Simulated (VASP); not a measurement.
Here is a VASP 6.6.1 calculation.

File INCAR:

```
PREC     = Accurate       # precision mode
ENCUT    = 520            # plane-wave cutoff, eV
EDIFF    = 1E-6           # SCF threshold, eV
ISMEAR   = -1             # smearing method
SIGMA    = 0.05           # smearing width, eV
LREAL    = False          # projectors in reciprocal space
LASPH    = True           # aspherical terms in the spheres
NELM     = 100            # most SCF steps
ALGO     = Normal         # electronic algorithm
ISIF     = 2              # what is computed and relaxed
LWAVE    = False          # write WAVECAR
LCHARG   = False          # write CHGCAR
GGA      = PE             # functional
NELECT   = 104.0        
NBANDS   = 64             # bands
```

KPOINTS

```
Automatic mesh
0
Gamma
  1 1 1
```

The input POSCAR:

```
K3Pt2Cl8
1.0
    7.0146350000      0.0000000000      0.0000000000
    0.0000000000      7.0146350000      0.0000000000
    0.0000000000      0.0000000000      8.2931220000
K Pt Cl
3 2 8
Direct
   -0.0142273974      0.4045114250      0.2573337279
    0.5653323373     -0.0452910237      0.2448655645
    0.4404078045     -0.0980236320      0.7619325991
   -0.0199582730     -0.0772385163     -0.0021342988
    0.0812016591     -0.0467308705      0.4934691664
    0.1708000488      0.6701132703     -0.0284573168
    0.2353935736      0.1286025574      0.0003496874
    0.7395823161      0.7090461585      0.0330635435
    0.7792565116      0.1842006035      0.0135775164
    0.2726870322      0.6945764106      0.4015978542
    0.3185340363      0.1757183374      0.4755507033
    0.8066136014      0.7738677779      0.5336832136
    0.8801598373      0.2093337715      0.5886444212
```

Potentials or basis: VASP PAW PBE potentials, release 64 (K_sv, Pt, Cl).

Launch:

```sh
$ cat potpaw_PBE.64/K_sv/POTCAR potpaw_PBE.64/Pt/POTCAR potpaw_PBE.64/Cl/POTCAR > POTCAR
$ mpirun -np 1 vasp_gam > vasp.out
```

(1) Estimate the band gap on the k mesh.

(2) What does it give for the largest force?

Answers

(1) 2.24 eV, direct.

(2) 1.470 eV/Å.

Caveat: the cell carries a net charge on a neutralising background, which shifts energy and pressure; the cell is charged against a uniform background, so pressure and absolute levels hang on convention; spin-orbit coupling is left out, which moves the levels of the heavy elements.

The PBE single point behind this (13 atoms in its input) needed 46 s (wall time) on one MPI rank of Intel Xeon Platinum 8488C (Sapphire Rapids). The host was shared with other jobs, which can slow a run.
